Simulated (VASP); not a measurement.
# BeS: thermal expansion

BeS, F-43m (no. 216), 216 atoms in the cell. PBE, molecular dynamics; PAW potentials S, Be (PBE set).

Ensemble: NpT; Forces from: machine-learned force field; Force field trained on: 32 atoms, 2x2x2 mesh; Temperatures (K): 175, 350, 525, 700.

## Input

INCAR.step1:
```
SYSTEM = BeS
IBRION = 0 ; ISIF = 3
ISYM = 0 ; LANGEVIN_GAMMA = 5 5
LANGEVIN_GAMMA_L = 5 ; MDALGO = 3
ML_LMLFF = .TRUE. ; ML_MODE = run
ML_OUTBLOCK = 10 ; NSW = 15000
PMASS = 500 ; POTIM = 1.0
RANDOM_SEED = 914100 0 0 ; TEBEG = 175
TEEND = 175
```

INCAR.step2, as INCAR.step1 but for:
```
- TEBEG = 175
- TEEND = 175
+ TEBEG = 350
+ TEEND = 350
```

INCAR.step3 to INCAR.step4 change the same tags again: TEBEG = 525, 700; TEEND = 525, 700.

KPOINTS:
```
k-points
0
Gamma
  1 1 1
```

POSCAR.step1:
```
BeS
1.0
   14.5500000000      0.0000000000      0.0000000000
    0.0000000000     14.5500000000      0.0000000000
    0.0000000000      0.0000000000     14.5500000000
S Be
108 108
Direct
    0.0833333333      0.0833333333      0.0833333333
    0.0833333333      0.0833333333      0.4166666667
    0.0833333333      0.0833333333      0.7500000000
    0.0833333333      0.4166666667      0.0833333333
    0.0833333333      0.4166666667      0.4166666667
    0.0833333333      0.4166666667      0.7500000000
    0.0833333333      0.7500000000      0.0833333333
    0.0833333333      0.7500000000      0.4166666667
    0.0833333333      0.7500000000      0.7500000000
    0.4166666667      0.0833333333      0.0833333333
    0.4166666667      0.0833333333      0.4166666667
    0.4166666667      0.0833333333      0.7500000000
    0.4166666667      0.4166666667      0.0833333333
    0.4166666667      0.4166666667      0.4166666667
    0.4166666667      0.4166666667      0.7500000000
    0.4166666667      0.7500000000      0.0833333333
    0.4166666667      0.7500000000      0.4166666667
    0.4166666667      0.7500000000      0.7500000000
    0.7500000000      0.0833333333      0.0833333333
    0.7500000000      0.0833333333      0.4166666667
    0.7500000000      0.0833333333      0.7500000000
    0.7500000000      0.4166666667      0.0833333333
    0.7500000000      0.4166666667      0.4166666667
    0.7500000000      0.4166666667      0.7500000000
    0.7500000000      0.7500000000      0.0833333333
    0.7500000000      0.7500000000      0.4166666667
    0.7500000000      0.7500000000      0.7500000000
    0.0833333333      0.2500000000      0.2500000000
    0.0833333333      0.2500000000      0.5833333333
    0.0833333333      0.2500000000      0.9166666667
    0.0833333333      0.5833333333      0.2500000000
    0.0833333333      0.5833333333      0.5833333333
    0.0833333333      0.5833333333      0.9166666667
    0.0833333333      0.9166666667      0.2500000000
    0.0833333333      0.9166666667      0.5833333333
    0.0833333333      0.9166666667      0.9166666667
    0.4166666667      0.2500000000      0.2500000000
    0.4166666667      0.2500000000      0.5833333333
    0.4166666667      0.2500000000      0.9166666667
    0.4166666667      0.5833333333      0.2500000000
    0.4166666667      0.5833333333      0.5833333333
    0.4166666667      0.5833333333      0.9166666667
    0.4166666667      0.9166666667      0.2500000000
    0.4166666667      0.9166666667      0.5833333333
    0.4166666667      0.9166666667      0.9166666667
    0.7500000000      0.2500000000      0.2500000000
    0.7500000000      0.2500000000      0.5833333333
    0.7500000000      0.2500000000      0.9166666667
    0.7500000000      0.5833333333      0.2500000000
    0.7500000000      0.5833333333      0.5833333333
    0.7500000000      0.5833333333      0.9166666667
    0.7500000000      0.9166666667      0.2500000000
    0.7500000000      0.9166666667      0.5833333333
    0.7500000000      0.9166666667      0.9166666667
    0.2500000000      0.0833333333      0.2500000000
    0.2500000000      0.0833333333      0.5833333333
    0.2500000000      0.0833333333      0.9166666667
    0.2500000000      0.4166666667      0.2500000000
    0.2500000000      0.4166666667      0.5833333333
    0.2500000000      0.4166666667      0.9166666667
    0.2500000000      0.7500000000      0.2500000000
    0.2500000000      0.7500000000      0.5833333333
    0.2500000000      0.7500000000      0.9166666667
    0.5833333333      0.0833333333      0.2500000000
    0.5833333333      0.0833333333      0.5833333333
    0.5833333333      0.0833333333      0.9166666667
    0.5833333333      0.4166666667      0.2500000000
    0.5833333333      0.4166666667      0.5833333333
    0.5833333333      0.4166666667      0.9166666667
[... 95 lines left out ...]
    0.1666666667      0.0000000000      0.8333333333
    0.1666666667      0.3333333333      0.1666666667
    0.1666666667      0.3333333333      0.5000000000
    0.1666666667      0.3333333333      0.8333333333
    0.1666666667      0.6666666667      0.1666666667
    0.1666666667      0.6666666667      0.5000000000
    0.1666666667      0.6666666667      0.8333333333
    0.5000000000      0.0000000000      0.1666666667
    0.5000000000      0.0000000000      0.5000000000
    0.5000000000      0.0000000000      0.8333333333
    0.5000000000      0.3333333333      0.1666666667
    0.5000000000      0.3333333333      0.5000000000
    0.5000000000      0.3333333333      0.8333333333
    0.5000000000      0.6666666667      0.1666666667
    0.5000000000      0.6666666667      0.5000000000
    0.5000000000      0.6666666667      0.8333333333
    0.8333333333      0.0000000000      0.1666666667
    0.8333333333      0.0000000000      0.5000000000
    0.8333333333      0.0000000000      0.8333333333
    0.8333333333      0.3333333333      0.1666666667
    0.8333333333      0.3333333333      0.5000000000
    0.8333333333      0.3333333333      0.8333333333
    0.8333333333      0.6666666667      0.1666666667
    0.8333333333      0.6666666667      0.5000000000
    0.8333333333      0.6666666667      0.8333333333
    0.1666666667      0.1666666667      0.0000000000
    0.1666666667      0.1666666667      0.3333333333
    0.1666666667      0.1666666667      0.6666666667
    0.1666666667      0.5000000000      0.0000000000
    0.1666666667      0.5000000000      0.3333333333
    0.1666666667      0.5000000000      0.6666666667
    0.1666666667      0.8333333333      0.0000000000
    0.1666666667      0.8333333333      0.3333333333
    0.1666666667      0.8333333333      0.6666666667
    0.5000000000      0.1666666667      0.0000000000
    0.5000000000      0.1666666667      0.3333333333
    0.5000000000      0.1666666667      0.6666666667
    0.5000000000      0.5000000000      0.0000000000
    0.5000000000      0.5000000000      0.3333333333
    0.5000000000      0.5000000000      0.6666666667
    0.5000000000      0.8333333333      0.0000000000
    0.5000000000      0.8333333333      0.3333333333
    0.5000000000      0.8333333333      0.6666666667
    0.8333333333      0.1666666667      0.0000000000
    0.8333333333      0.1666666667      0.3333333333
    0.8333333333      0.1666666667      0.6666666667
    0.8333333333      0.5000000000      0.0000000000
    0.8333333333      0.5000000000      0.3333333333
    0.8333333333      0.5000000000      0.6666666667
    0.8333333333      0.8333333333      0.0000000000
    0.8333333333      0.8333333333      0.3333333333
    0.8333333333      0.8333333333      0.6666666667
```

Commands (each step's output is kept before the next begins):
```
cat potpaw_PBE.64/S/POTCAR potpaw_PBE.64/Be/POTCAR > POTCAR
cp ../ML_FF ML_FF
cp INCAR.step1 INCAR
cp POSCAR.step1 POSCAR
mpirun -np 8 vasp_std > vasp.out
cp CONTCAR POSCAR
cp ../ML_FF ML_FF
cp INCAR.step2 INCAR
mpirun -np 8 vasp_std > vasp.out
cp CONTCAR POSCAR
cp ../ML_FF ML_FF
cp INCAR.step3 INCAR
mpirun -np 8 vasp_std > vasp.out
cp CONTCAR POSCAR
cp ../ML_FF ML_FF
cp INCAR.step4 INCAR
mpirun -np 8 vasp_std > vasp.out
```

## Result

- Volume expansion (1/K): 0.0000339
- Heat capacity at constant pressure (kB/atom): 3.07
- Force error on the training data (eV/Å): 0.010
- Energy error on the training data (eV/atom): 0.0002

Averages by temperature:

| Temperature (K) | Volume (Å³/atom) | ± (Å³/atom) | Enthalpy less the first (meV/atom) | Mean square amplitude (Å²) | State |
|---|---|---|---|---|---|
| 175 | 14.562 | 0.002 | 0.0 | 0.0081 | solid |
| 350 | 14.648 | 0.003 | 45.9 | 0.0165 | solid |
| 525 | 14.734 | 0.004 | 92.0 | 0.0252 | solid |
| 700 | 14.824 | 0.004 | 139.0 | 0.0346 | solid |

REPORT:
```
MDALGO =   3
        LANGEVIN_GAMMA =     5.000    5.000
      LANGEVIN_GAMMA_L =     5.000
               SCALING =       0
                 CNEXP =     9.000   14.000
                 PMASS =   500.00000
   LATTICE_CONSTRAINTS =   T T T (X,Y,Z) = 9 degree(s) of freedom
           RANDOM_SEED =            914100                0                0

   original number of atomic DOF:        648
   number of independent constraints:      0
   number of active DOF:                 648

  Atomic velocities initialized by STEP_tb

  Lattice velocities initialized by STEP_tb

========================================
         MD step No.      10
========================================

   p_b>      0.000     -1.709      6.319      4.610

   t_b>    700.000    664.410    831.832    666.704

  >Energies
                    E_tot             E_pot             E_kin               EPS                ES
   e_b>   -0.10473996E+04   -0.10662727E+04    0.18873124E+02    0.00000000E+00    0.00000000E+00

           RANDOM_SEED =            914100            14454                0

[... steps left out ...]

========================================
         MD step No.   15000
========================================

   p_b>      0.000     -3.360      6.215      2.854

   t_b>    700.000    663.911   1131.688    670.319

  >Energies
                    E_tot             E_pot             E_kin               EPS                ES
   e_b>   -0.10426945E+04   -0.10616700E+04    0.18975476E+02    0.00000000E+00    0.00000000E+00

           RANDOM_SEED =            914100           711314               19
```

REPORT.step1:
```
MDALGO =   3
        LANGEVIN_GAMMA =     5.000    5.000
      LANGEVIN_GAMMA_L =     5.000
               SCALING =       0
                 CNEXP =     9.000   14.000
                 PMASS =   500.00000
   LATTICE_CONSTRAINTS =   T T T (X,Y,Z) = 9 degree(s) of freedom
           RANDOM_SEED =            914100                0                0

   original number of atomic DOF:        648
   number of independent constraints:      0
   number of active DOF:                 648

  Atomic velocities initialized by STEP_tb

  Lattice velocities initialized by STEP_tb

========================================
         MD step No.      10
========================================

   p_b>      0.000     16.401      1.097     17.498

   t_b>    175.000    107.512    214.083    108.972

  >Energies
                    E_tot             E_pot             E_kin               EPS                ES
   e_b>   -0.10768500E+04   -0.10799348E+04    0.30848005E+01    0.00000000E+00    0.00000000E+00

           RANDOM_SEED =            914100            14454                0

[... steps left out ...]

========================================
         MD step No.   15000
========================================

   p_b>      0.000     -0.509      1.536      1.027

   t_b>    175.000    161.362    314.822    163.464

  >Energies
                    E_tot             E_pot             E_kin               EPS                ES
   e_b>   -0.10726649E+04   -0.10772923E+04    0.46273650E+01    0.00000000E+00    0.00000000E+00

           RANDOM_SEED =            914100           711314               19
```

REPORT.step2:
```
MDALGO =   3
        LANGEVIN_GAMMA =     5.000    5.000
      LANGEVIN_GAMMA_L =     5.000
               SCALING =       0
                 CNEXP =     9.000   14.000
                 PMASS =   500.00000
   LATTICE_CONSTRAINTS =   T T T (X,Y,Z) = 9 degree(s) of freedom
           RANDOM_SEED =            914100                0                0

   original number of atomic DOF:        648
   number of independent constraints:      0
   number of active DOF:                 648

  Atomic velocities initialized by STEP_tb

  Lattice velocities initialized by STEP_tb

========================================
         MD step No.      10
========================================

   p_b>      0.000      1.142      2.753      3.895

   t_b>    350.000    283.538    410.885    285.282

  >Energies
                    E_tot             E_pot             E_kin               EPS                ES
   e_b>   -0.10674399E+04   -0.10755157E+04    0.80757990E+01    0.00000000E+00    0.00000000E+00

           RANDOM_SEED =            914100            14454                0

[... steps left out ...]

========================================
         MD step No.   15000
========================================

   p_b>      0.000     -1.476      3.061      1.585

   t_b>    350.000    322.853    620.782    326.934

  >Energies
                    E_tot             E_pot             E_kin               EPS                ES
   e_b>   -0.10629474E+04   -0.10722023E+04    0.92548861E+01    0.00000000E+00    0.00000000E+00

           RANDOM_SEED =            914100           711314               19
```

REPORT.step3:
```
MDALGO =   3
        LANGEVIN_GAMMA =     5.000    5.000
      LANGEVIN_GAMMA_L =     5.000
               SCALING =       0
                 CNEXP =     9.000   14.000
                 PMASS =   500.00000
   LATTICE_CONSTRAINTS =   T T T (X,Y,Z) = 9 degree(s) of freedom
           RANDOM_SEED =            914100                0                0

   original number of atomic DOF:        648
   number of independent constraints:      0
   number of active DOF:                 648

  Atomic velocities initialized by STEP_tb

  Lattice velocities initialized by STEP_tb

========================================
         MD step No.      10
========================================

   p_b>      0.000     -0.360      4.543      4.183

   t_b>    525.000    473.467    620.692    475.484

  >Energies
                    E_tot             E_pot             E_kin               EPS                ES
   e_b>   -0.10574252E+04   -0.10708853E+04    0.13460045E+02    0.00000000E+00    0.00000000E+00

           RANDOM_SEED =            914100            14454                0

[... steps left out ...]

========================================
         MD step No.   15000
========================================

   p_b>      0.000     -2.438      4.604      2.166

   t_b>    525.000    487.315    884.067    492.750

  >Energies
                    E_tot             E_pot             E_kin               EPS                ES
   e_b>   -0.10532300E+04   -0.10671788E+04    0.13948819E+02    0.00000000E+00    0.00000000E+00

           RANDOM_SEED =            914100           711314               19
```

OSZICAR:
```
10 T=   667. E= -.10473996E+04 F= -.10662727E+04 E0= -.10662727E+04  EK= 0.18873E+02 SP= 0.00E+00 SK= 0.00E+00
     20 T=   559. E= -.10474343E+04 F= -.10632494E+04 E0= -.10632494E+04  EK= 0.15815E+02 SP= 0.00E+00 SK= 0.00E+00
     30 T=   564. E= -.10473629E+04 F= -.10633298E+04 E0= -.10633298E+04  EK= 0.15967E+02 SP= 0.00E+00 SK= 0.00E+00
     40 T=   577. E= -.10471805E+04 F= -.10635100E+04 E0= -.10635100E+04  EK= 0.16329E+02 SP= 0.00E+00 SK= 0.00E+00
     50 T=   569. E= -.10475833E+04 F= -.10636989E+04 E0= -.10636989E+04  EK= 0.16116E+02 SP= 0.00E+00 SK= 0.00E+00
     60 T=   669. E= -.10472434E+04 F= -.10661748E+04 E0= -.10661748E+04  EK= 0.18931E+02 SP= 0.00E+00 SK= 0.00E+00
     70 T=   689. E= -.10468597E+04 F= -.10663500E+04 E0= -.10663500E+04  EK= 0.19490E+02 SP= 0.00E+00 SK= 0.00E+00
     80 T=   564. E= -.10469769E+04 F= -.10629398E+04 E0= -.10629398E+04  EK= 0.15963E+02 SP= 0.00E+00 SK= 0.00E+00
     90 T=   591. E= -.10462644E+04 F= -.10630029E+04 E0= -.10630029E+04  EK= 0.16739E+02 SP= 0.00E+00 SK= 0.00E+00
    100 T=   662. E= -.10452997E+04 F= -.10640295E+04 E0= -.10640295E+04  EK= 0.18730E+02 SP= 0.00E+00 SK= 0.00E+00
[... left out ...]
  12690 T=   724. E= -.10394441E+04 F= -.10599470E+04 E0= -.10599470E+04  EK= 0.20503E+02 SP= 0.00E+00 SK= 0.00E+00
  13080 T=   662. E= -.10440252E+04 F= -.10627586E+04 E0= -.10627586E+04  EK= 0.18733E+02 SP= 0.00E+00 SK= 0.00E+00
  13460 T=   692. E= -.10391877E+04 F= -.10587711E+04 E0= -.10587711E+04  EK= 0.19583E+02 SP= 0.00E+00 SK= 0.00E+00
  13850 T=   690. E= -.10419481E+04 F= -.10614701E+04 E0= -.10614701E+04  EK= 0.19522E+02 SP= 0.00E+00 SK= 0.00E+00
  14230 T=   677. E= -.10431198E+04 F= -.10622866E+04 E0= -.10622866E+04  EK= 0.19167E+02 SP= 0.00E+00 SK= 0.00E+00
  14620 T=   725. E= -.10411463E+04 F= -.10616685E+04 E0= -.10616685E+04  EK= 0.20522E+02 SP= 0.00E+00 SK= 0.00E+00
  15000 T=   670. E= -.10426945E+04 F= -.10616700E+04 E0= -.10616700E+04  EK= 0.18975E+02 SP= 0.00E+00 SK= 0.00E+00
```

OSZICAR.step1:
```
10 T=   109. E= -.10768500E+04 F= -.10799348E+04 E0= -.10799348E+04  EK= 0.30848E+01 SP= 0.00E+00 SK= 0.00E+00
     20 T=    67. E= -.10766435E+04 F= -.10785481E+04 E0= -.10785481E+04  EK= 0.19046E+01 SP= 0.00E+00 SK= 0.00E+00
     30 T=   101. E= -.10764727E+04 F= -.10793433E+04 E0= -.10793433E+04  EK= 0.28706E+01 SP= 0.00E+00 SK= 0.00E+00
     40 T=    79. E= -.10761958E+04 F= -.10784368E+04 E0= -.10784368E+04  EK= 0.22411E+01 SP= 0.00E+00 SK= 0.00E+00
     50 T=    93. E= -.10760312E+04 F= -.10786550E+04 E0= -.10786550E+04  EK= 0.26239E+01 SP= 0.00E+00 SK= 0.00E+00
     60 T=   136. E= -.10758473E+04 F= -.10797010E+04 E0= -.10797010E+04  EK= 0.38537E+01 SP= 0.00E+00 SK= 0.00E+00
     70 T=   119. E= -.10756623E+04 F= -.10790268E+04 E0= -.10790268E+04  EK= 0.33645E+01 SP= 0.00E+00 SK= 0.00E+00
     80 T=   106. E= -.10755865E+04 F= -.10785873E+04 E0= -.10785873E+04  EK= 0.30008E+01 SP= 0.00E+00 SK= 0.00E+00
     90 T=   134. E= -.10753691E+04 F= -.10791580E+04 E0= -.10791580E+04  EK= 0.37889E+01 SP= 0.00E+00 SK= 0.00E+00
    100 T=   134. E= -.10750487E+04 F= -.10788459E+04 E0= -.10788459E+04  EK= 0.37972E+01 SP= 0.00E+00 SK= 0.00E+00
[... left out ...]
  12690 T=   184. E= -.10718732E+04 F= -.10770793E+04 E0= -.10770793E+04  EK= 0.52062E+01 SP= 0.00E+00 SK= 0.00E+00
  13080 T=   165. E= -.10724205E+04 F= -.10770835E+04 E0= -.10770835E+04  EK= 0.46631E+01 SP= 0.00E+00 SK= 0.00E+00
  13460 T=   188. E= -.10715981E+04 F= -.10769271E+04 E0= -.10769271E+04  EK= 0.53290E+01 SP= 0.00E+00 SK= 0.00E+00
  13850 T=   171. E= -.10724913E+04 F= -.10773271E+04 E0= -.10773271E+04  EK= 0.48358E+01 SP= 0.00E+00 SK= 0.00E+00
  14230 T=   168. E= -.10724140E+04 F= -.10771793E+04 E0= -.10771793E+04  EK= 0.47653E+01 SP= 0.00E+00 SK= 0.00E+00
  14620 T=   186. E= -.10718754E+04 F= -.10771370E+04 E0= -.10771370E+04  EK= 0.52615E+01 SP= 0.00E+00 SK= 0.00E+00
  15000 T=   163. E= -.10726649E+04 F= -.10772923E+04 E0= -.10772923E+04  EK= 0.46274E+01 SP= 0.00E+00 SK= 0.00E+00
```

OSZICAR.step2:
```
10 T=   285. E= -.10674399E+04 F= -.10755157E+04 E0= -.10755157E+04  EK= 0.80758E+01 SP= 0.00E+00 SK= 0.00E+00
     20 T=   225. E= -.10673927E+04 F= -.10737531E+04 E0= -.10737531E+04  EK= 0.63604E+01 SP= 0.00E+00 SK= 0.00E+00
     30 T=   251. E= -.10672324E+04 F= -.10743434E+04 E0= -.10743434E+04  EK= 0.71110E+01 SP= 0.00E+00 SK= 0.00E+00
     40 T=   237. E= -.10669243E+04 F= -.10736435E+04 E0= -.10736435E+04  EK= 0.67192E+01 SP= 0.00E+00 SK= 0.00E+00
     50 T=   245. E= -.10669025E+04 F= -.10738439E+04 E0= -.10738439E+04  EK= 0.69414E+01 SP= 0.00E+00 SK= 0.00E+00
     60 T=   319. E= -.10666193E+04 F= -.10756445E+04 E0= -.10756445E+04  EK= 0.90252E+01 SP= 0.00E+00 SK= 0.00E+00
     70 T=   291. E= -.10663147E+04 F= -.10745560E+04 E0= -.10745560E+04  EK= 0.82413E+01 SP= 0.00E+00 SK= 0.00E+00
     80 T=   252. E= -.10663224E+04 F= -.10734654E+04 E0= -.10734654E+04  EK= 0.71430E+01 SP= 0.00E+00 SK= 0.00E+00
     90 T=   290. E= -.10659332E+04 F= -.10741428E+04 E0= -.10741428E+04  EK= 0.82096E+01 SP= 0.00E+00 SK= 0.00E+00
    100 T=   303. E= -.10654190E+04 F= -.10739892E+04 E0= -.10739892E+04  EK= 0.85702E+01 SP= 0.00E+00 SK= 0.00E+00
[... left out ...]
  12690 T=   381. E= -.10613808E+04 F= -.10721670E+04 E0= -.10721670E+04  EK= 0.10786E+02 SP= 0.00E+00 SK= 0.00E+00
  13080 T=   318. E= -.10631138E+04 F= -.10721248E+04 E0= -.10721248E+04  EK= 0.90110E+01 SP= 0.00E+00 SK= 0.00E+00
  13460 T=   383. E= -.10605978E+04 F= -.10714296E+04 E0= -.10714296E+04  EK= 0.10832E+02 SP= 0.00E+00 SK= 0.00E+00
  13850 T=   330. E= -.10629411E+04 F= -.10722776E+04 E0= -.10722776E+04  EK= 0.93364E+01 SP= 0.00E+00 SK= 0.00E+00
  14230 T=   338. E= -.10628860E+04 F= -.10724454E+04 E0= -.10724454E+04  EK= 0.95594E+01 SP= 0.00E+00 SK= 0.00E+00
  14620 T=   368. E= -.10615421E+04 F= -.10719712E+04 E0= -.10719712E+04  EK= 0.10429E+02 SP= 0.00E+00 SK= 0.00E+00
  15000 T=   327. E= -.10629474E+04 F= -.10722023E+04 E0= -.10722023E+04  EK= 0.92549E+01 SP= 0.00E+00 SK= 0.00E+00
```

OSZICAR.step3:
```
10 T=   475. E= -.10574252E+04 F= -.10708853E+04 E0= -.10708853E+04  EK= 0.13460E+02 SP= 0.00E+00 SK= 0.00E+00
     20 T=   390. E= -.10574952E+04 F= -.10685476E+04 E0= -.10685476E+04  EK= 0.11052E+02 SP= 0.00E+00 SK= 0.00E+00
     30 T=   410. E= -.10573774E+04 F= -.10689811E+04 E0= -.10689811E+04  EK= 0.11604E+02 SP= 0.00E+00 SK= 0.00E+00
     40 T=   407. E= -.10570489E+04 F= -.10685781E+04 E0= -.10685781E+04  EK= 0.11529E+02 SP= 0.00E+00 SK= 0.00E+00
     50 T=   406. E= -.10572411E+04 F= -.10687478E+04 E0= -.10687478E+04  EK= 0.11507E+02 SP= 0.00E+00 SK= 0.00E+00
     60 T=   504. E= -.10569269E+04 F= -.10711823E+04 E0= -.10711823E+04  EK= 0.14255E+02 SP= 0.00E+00 SK= 0.00E+00
     70 T=   485. E= -.10566007E+04 F= -.10703311E+04 E0= -.10703311E+04  EK= 0.13730E+02 SP= 0.00E+00 SK= 0.00E+00
     80 T=   402. E= -.10566540E+04 F= -.10680376E+04 E0= -.10680376E+04  EK= 0.11384E+02 SP= 0.00E+00 SK= 0.00E+00
     90 T=   446. E= -.10561179E+04 F= -.10687528E+04 E0= -.10687528E+04  EK= 0.12635E+02 SP= 0.00E+00 SK= 0.00E+00
    100 T=   483. E= -.10554293E+04 F= -.10690937E+04 E0= -.10690937E+04  EK= 0.13664E+02 SP= 0.00E+00 SK= 0.00E+00
[... left out ...]
  12690 T=   554. E= -.10506206E+04 F= -.10663135E+04 E0= -.10663135E+04  EK= 0.15693E+02 SP= 0.00E+00 SK= 0.00E+00
  13080 T=   483. E= -.10537767E+04 F= -.10674540E+04 E0= -.10674540E+04  EK= 0.13677E+02 SP= 0.00E+00 SK= 0.00E+00
  13460 T=   552. E= -.10497524E+04 F= -.10653898E+04 E0= -.10653898E+04  EK= 0.15637E+02 SP= 0.00E+00 SK= 0.00E+00
  13850 T=   500. E= -.10529823E+04 F= -.10671377E+04 E0= -.10671377E+04  EK= 0.14155E+02 SP= 0.00E+00 SK= 0.00E+00
  14230 T=   505. E= -.10532106E+04 F= -.10675157E+04 E0= -.10675157E+04  EK= 0.14305E+02 SP= 0.00E+00 SK= 0.00E+00
  14620 T=   541. E= -.10514904E+04 F= -.10667958E+04 E0= -.10667958E+04  EK= 0.15305E+02 SP= 0.00E+00 SK= 0.00E+00
  15000 T=   493. E= -.10532300E+04 F= -.10671788E+04 E0= -.10671788E+04  EK= 0.13949E+02 SP= 0.00E+00 SK= 0.00E+00
```

Limits: the forces come from a machine-learned force field (ML_FF) trained on 32 atoms, 2x2x2 mesh in a run that isn't shown, not from a calculation at each step; the nuclei move classically: heat capacities belong near 3 kB/atom at any temperature, so values far from it show a badly sampled run, and the expansion is too large well below the Debye temperature; under about 330 K real nuclei are frozen more than here, so expansion and heat capacity are smaller there.

VASP 6.6.1 took 176 s on 8 cores (AMD EPYC 9R45 (Zen 5)), a shared host.
